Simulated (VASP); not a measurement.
# Ga10WO18 (a cell with a defect) in VASP: settings compared, part 2 of 2

VASP 6.6.1. Earlier steps stand in the parts before.

### 4 Single point, r2SCAN, collinear spin

The input, POSCAR:

```
Ga10WO18
1.0
    0.0000000000      9.2496621786      0.0000000000
   -1.3977182419      0.0000000000      5.7085775531
    6.2279771498     -1.5416103631      0.0067278629
W Ga O
1 10 18
Direct
    0.1296326960      0.6951565537      0.6877572022
    0.2259742943      0.3087655521      0.3206507900
    0.3132924127      0.2383510585      0.8504558751
    0.0234879945      0.8015279996      0.1719612425
    0.5535631002      0.3090301237      0.3302397361
    0.6396257592      0.1926747041      0.8084368453
    0.3791637466      0.7845529726      0.2138911072
    0.7607978260      0.6843288589      0.6777841660
    0.8812993772      0.3142102676      0.3108471778
    0.9696238482      0.2087963773      0.8184860357
    0.6887527383      0.7895081997      0.1752016616
    0.1720849770      0.7420106878      0.0143994714
    0.1630861005      0.2533565194      0.9977259102
    0.2509156812      0.4243598769      0.6515741317
    0.0632276888      0.5770964191      0.3484828790
    0.0518820603      0.1134436441      0.3190900693
    0.2495696929      0.9279754393      0.6765791026
    0.4965813516      0.7432404761      0.0226666739
    0.5071439931      0.2439808909      0.9937147986
    0.6293608069      0.4167870872      0.6456880089
    0.3852682649      0.5235655131      0.3241704135
    0.3858648412      0.0991803012      0.3456504622
    0.6225126193      0.9028571782      0.6333776875
    0.8307113217      0.7434002846      0.0036156742
    0.8352883556      0.2609227646      0.9918023073
    0.9527985617      0.4403708801      0.6545492410
    0.7341816520      0.5604036697      0.3447983155
    0.7255049045      0.1056953947      0.3170811232
    0.9487097769      0.8889735307      0.6830415188
```

The input, INCAR.step1:

```
ALGO     = Normal         # electronic algorithm
EDIFF    = 1E-5           # SCF threshold, eV
ENCUT    = 580            # plane-wave cutoff, eV
GGA      = PE             # functional
GGA_COMPAT= F            
ISMEAR   = -1             # smearing method
ISPIN    = 2              # spin polarisation
LASPH    = T              # aspherical terms in the spheres
LCHARG   = F              # write CHGCAR
LMAXMIX  = 4              # l up to which the mixer works
LREAL    = F              # projectors in reciprocal space
LWAVE    = T              # write WAVECAR
MAGMOM   = 0.39 0 0 0 0 0 0 0 0 0 0 0.02 0 0.01 0.01 0.01 -0.03 0 0 0 0 0 0 0 0 0 0 0 0.06 # initial moments
NBANDS   = 150            # bands
NELECT   = 253.0        
NELM     = 200            # most SCF steps
NUPDOWN  = 1.0            # fixed moment
PREC     = Accurate       # precision mode
SIGMA    = 0.01           # smearing width, eV
```

The input, INCAR.step2:

```
ALGO     = Normal         # electronic algorithm
EDIFF    = 1E-6           # SCF threshold, eV
ENCUT    = 580            # plane-wave cutoff, eV
GGA_COMPAT= F            
ISIF     = 2              # what is computed and relaxed
ISMEAR   = -1             # smearing method
ISPIN    = 2              # spin polarisation
ISTART   = 1            
LASPH    = T              # aspherical terms in the spheres
LCHARG   = F              # write CHGCAR
LMAXMIX  = 4              # l up to which the mixer works
LMIXTAU  = T            
LORBIT   = 11             # projections on sites
LREAL    = F              # projectors in reciprocal space
LWAVE    = F              # write WAVECAR
MAGMOM   = 0.39 0 0 0 0 0 0 0 0 0 0 0.02 0 0.01 0.01 0.01 -0.03 0 0 0 0 0 0 0 0 0 0 0 0.06 # initial moments
METAGGA  = R2SCAN         # meta-GGA
NBANDS   = 150            # bands
NELECT   = 253.0        
NELM     = 200            # most SCF steps
NUPDOWN  = 1.0            # fixed moment
PREC     = Accurate       # precision mode
SIGMA    = 0.01           # smearing width, eV
```

The input, KPOINTS:

```
Automatic mesh
0
Gamma
  1 1 1
  0.25 0.25 0.25
```

Potentials or basis: VASP PAW PBE potentials, release 64 (W_sv, Ga_d, O).

Command:

```
$ cat potpaw_PBE.64/W_sv/POTCAR potpaw_PBE.64/Ga_d/POTCAR potpaw_PBE.64/O/POTCAR > POTCAR
$ cp INCAR.step1 INCAR
$ mpirun -np 1 vasp_std > vasp.out
$ cp INCAR.step2 INCAR
$ mpirun -np 1 vasp_std > vasp.out
```

OUTCAR:

```text
EDIFF = 1E-6
   ENCUT = 580
   ISIF = 2
   ISMEAR = -1
   ISPIN = 2
   ISTART = 1
   LASPH = T
   LORBIT = 11
   LREAL = F
   METAGGA = R2SCAN
   NELECT = 253.0
   NELM = 200
   NUPDOWN = 1.0
   PREC = Accurate

 ion  position               nearest neighbor table
   1  0.130  0.695  0.688-  17 1.79  14 1.95  12 1.99  29 2.02  15 2.06  26 2.16   2 3.17
   2  0.226  0.309  0.321-  22 1.93  21 1.93  13 1.96  16 1.97  14 2.03  15 2.19   1 3.17
   3  0.313  0.238  0.850-  19 1.80  13 1.85  14 1.86  17 1.92
   4  0.023  0.802  0.172-  24 1.84  16 1.85  12 1.88  15 1.91
   5  0.554  0.309  0.330-  20 1.93  28 2.00  21 2.00  22 2.02  19 2.04  27 2.20
   6  0.640  0.193  0.808-  23 1.80  20 1.85  19 1.88  25 1.89
   7  0.379  0.785  0.214-  18 1.80  21 1.83  22 1.84  12 2.01
   8  0.761  0.684  0.678-  23 1.83  20 1.93  24 1.98  27 2.05  29 2.10  26 2.29
   9  0.881  0.314  0.311-  28 1.91  25 1.94  16 1.97  27 2.00  26 2.10  15 2.22
  10  0.970  0.209  0.818-  25 1.84  13 1.86  29 1.87  26 1.89
  11  0.689  0.790  0.175-  18 1.80  28 1.86  24 1.89  27 1.90
  12  0.172  0.742  0.014-   4 1.88   1 1.99   7 2.01
  13  0.163  0.253  0.998-   3 1.85  10 1.86   2 1.96
  14  0.251  0.424  0.652-   3 1.86   1 1.95   2 2.03
[... 555 lines left out ...]
  energy-cutoff  :      580.00
  volume of cell :      328.94
      direct lattice vectors                 reciprocal lattice vectors
     0.000000000  9.249662179  0.000000000     0.026753887  0.108112056  0.006550563
    -1.397718242  0.000000000  5.708577553    -0.000189185  0.000000000  0.175128666
     6.227977150 -1.541610363  0.006727863     0.160523321  0.000000000  0.039303377

 POSITION                                       TOTAL-FORCE (eV/Angst)
 -----------------------------------------------------------------------------------
      3.31170      0.13881      3.97298        -0.083251     -0.003037     -0.023017
      1.56544      1.59587      1.76477         0.047530      0.048501      0.013861
      4.96347      1.58678      1.36637        -0.073571     -0.033735     -0.048857
     -0.04934     -0.04784      4.57674         0.042275      0.026351     -0.033870
      1.62479      4.61117      1.76634         0.054242     -0.035115      0.020453
      4.76562      4.67003      1.10534        -0.033154     -0.013580      0.034783
[... 21 lines left out ...]
      1.82704      6.22186      0.60550        -0.126804      0.003770      0.009612
      3.01143      7.72226      5.07937         0.114131     -0.116209      0.115739
 -----------------------------------------------------------------------------------
    total drift:                                0.017559     -0.008800     -0.032622

  FREE ENERGIE OF THE ION-ELECTRON SYSTEM (eV)
  ---------------------------------------------------
  free  energy   TOTEN  =      -326.2465312885 eV

  energy  without entropy=     -326.2465312885  energy(sigma->0) =     -326.24653129

 total charge

# of ion       s       p       d       tot
------------------------------------------
    1        2.350   6.443   3.101  11.894
    2        0.625   0.695  10.261  11.581
    3        0.695   0.805  10.267  11.767
    4        0.698   0.806  10.258  11.762
    5        0.618   0.654  10.226  11.498
    6        0.701   0.831  10.281  11.814
[... 21 lines left out ...]
   28        1.556   3.539   0.000   5.095
   29        1.560   3.526   0.000   5.086
--------------------------------------------------
tot         37.113  77.687 105.695 220.495

 magnetization (x)

# of ion       s       p       d       tot
------------------------------------------
    1        0.011   0.005   0.773   0.789
    2        0.008   0.004   0.001   0.013
    3        0.006   0.006   0.000   0.012
    4        0.004   0.007   0.001   0.012
    5        0.000   0.000   0.000   0.000
    6       -0.000   0.000  -0.000   0.000
[... 21 lines left out ...]
   28        0.000   0.001   0.000   0.001
   29        0.002   0.045   0.000   0.047
--------------------------------------------------
tot          0.040   0.079   0.778   0.897
```

It took 20 min on 1 thread of Oxide Virtual Turin-like, shared host; peak memory 0.69 GiB.

What came out:

* Free energy: -326.2465 eV
* Largest force: 0.285 eV/Å
* Net moment: 1.00 μB per cell
* Site moments: W +0.79; Ga +0.01, +0.00, -0.00 (each value once); O +0.01, +0.00, -0.03, -0.00, +0.05 (each value once) μB
* Valence electrons inside the program's atomic spheres: W 11.89; Ga 11.58, 11.77, 11.76, 11.50, 11.81, 11.80, 11.56, 11.79 (each value once); O 5.10, 5.12, 5.08, 5.09, 5.07, 5.11 (each value once)

Forces in eV/Å, atoms in the order of the input:
```
W   -0.083 -0.003 -0.023
Ga   0.048  0.049  0.014
Ga  -0.074 -0.034 -0.049
Ga   0.042  0.026 -0.034
Ga   0.054 -0.035  0.020
Ga  -0.033 -0.014  0.035
Ga  -0.019 -0.029 -0.007
Ga  -0.064 -0.067 -0.061
Ga   0.000 -0.055  0.031
Ga   0.006  0.009  0.022
Ga   0.000  0.009 -0.014
O    0.210 -0.054  0.062
O   -0.008 -0.008 -0.004
O    0.031  0.015 -0.225
O   -0.119 -0.035 -0.010
O   -0.148 -0.012  0.004
O    0.083 -0.016  0.185
O    0.278  0.008  0.064
O    0.011 -0.024  0.012
O   -0.031  0.148 -0.085
O   -0.142 -0.016 -0.055
O   -0.175  0.000 -0.004
O    0.147  0.175  0.096
O    0.004  0.028  0.040
O    0.000  0.028 -0.046
O   -0.004 -0.020 -0.096
O    0.000  0.040  0.005
O   -0.127  0.004  0.010
O    0.114 -0.116  0.116
```

Caveat: the k points lie up to 1.10 Å⁻¹ apart, too coarse for converged energies, forces and pressures; the cell carries a net charge on a neutralising background, which shifts energy and pressure; the PAW data sets were made with another functional, which shifts forces and pressure a little; the total moment is fixed, so each spin has its own Fermi level and the state may be an excited one.
